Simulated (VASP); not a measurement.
Here is a VASP 6.6.1 calculation.

INCAR

```
SYSTEM = ThN
PREC = Accurate ; ENCUT = 520
EDIFF = 1E-8 ; ISMEAR = -1
SIGMA = 0.03 ; LREAL = .False.
LASPH = .True. ; NELM = 100
ALGO = Normal ; ISIF = 2
LWAVE = .False. ; LCHARG = .False.
GGA = PE ; LEFG = .True.
NBANDS = 16
```

Contents of KPOINTS:

```
regular mesh
0
Gamma
  10 10 10
  0 0 0
```

POSCAR

```
ThN
1.0
    0.0000000000      2.5750000000      2.5750000000
    2.5750000000      0.0000000000      2.5750000000
    2.5750000000      2.5750000000      0.0000000000
Th N
1 1
Direct
    0.5000000000      0.5000000000      0.5000000000
   -0.0155339806      0.0155339806      0.0155339806
```

Potentials or basis: VASP PAW PBE potentials, release 64 (Th, N).

Command:

```sh
$ cat potpaw_PBE.64/Th/POTCAR potpaw_PBE.64/N/POTCAR > POTCAR
$ mpirun -np 1 vasp_std > vasp.out
```

**Question.** What does it give for the band gap on the k mesh?

**Answer.** None (metal or under the smearing width).

**Question.** Predict the largest force.

**Answer.** 0.521 eV/Å.

**Question.** Estimate the pressure.

**Answer.** 2.9 GPa.

Stress tensor (GPa, compression positive):
```
3.27 0.00 0.00
0.00 2.72 0.00
0.00 0.00 2.72
```

Caveat: spin-orbit coupling is left out, which moves the levels of the heavy elements.

The VASP run behind this (2 atoms in its input) took 40 s on one MPI rank of Intel Xeon 6975P-C (Granite Rapids). The host was shared with other jobs, which can slow a run.
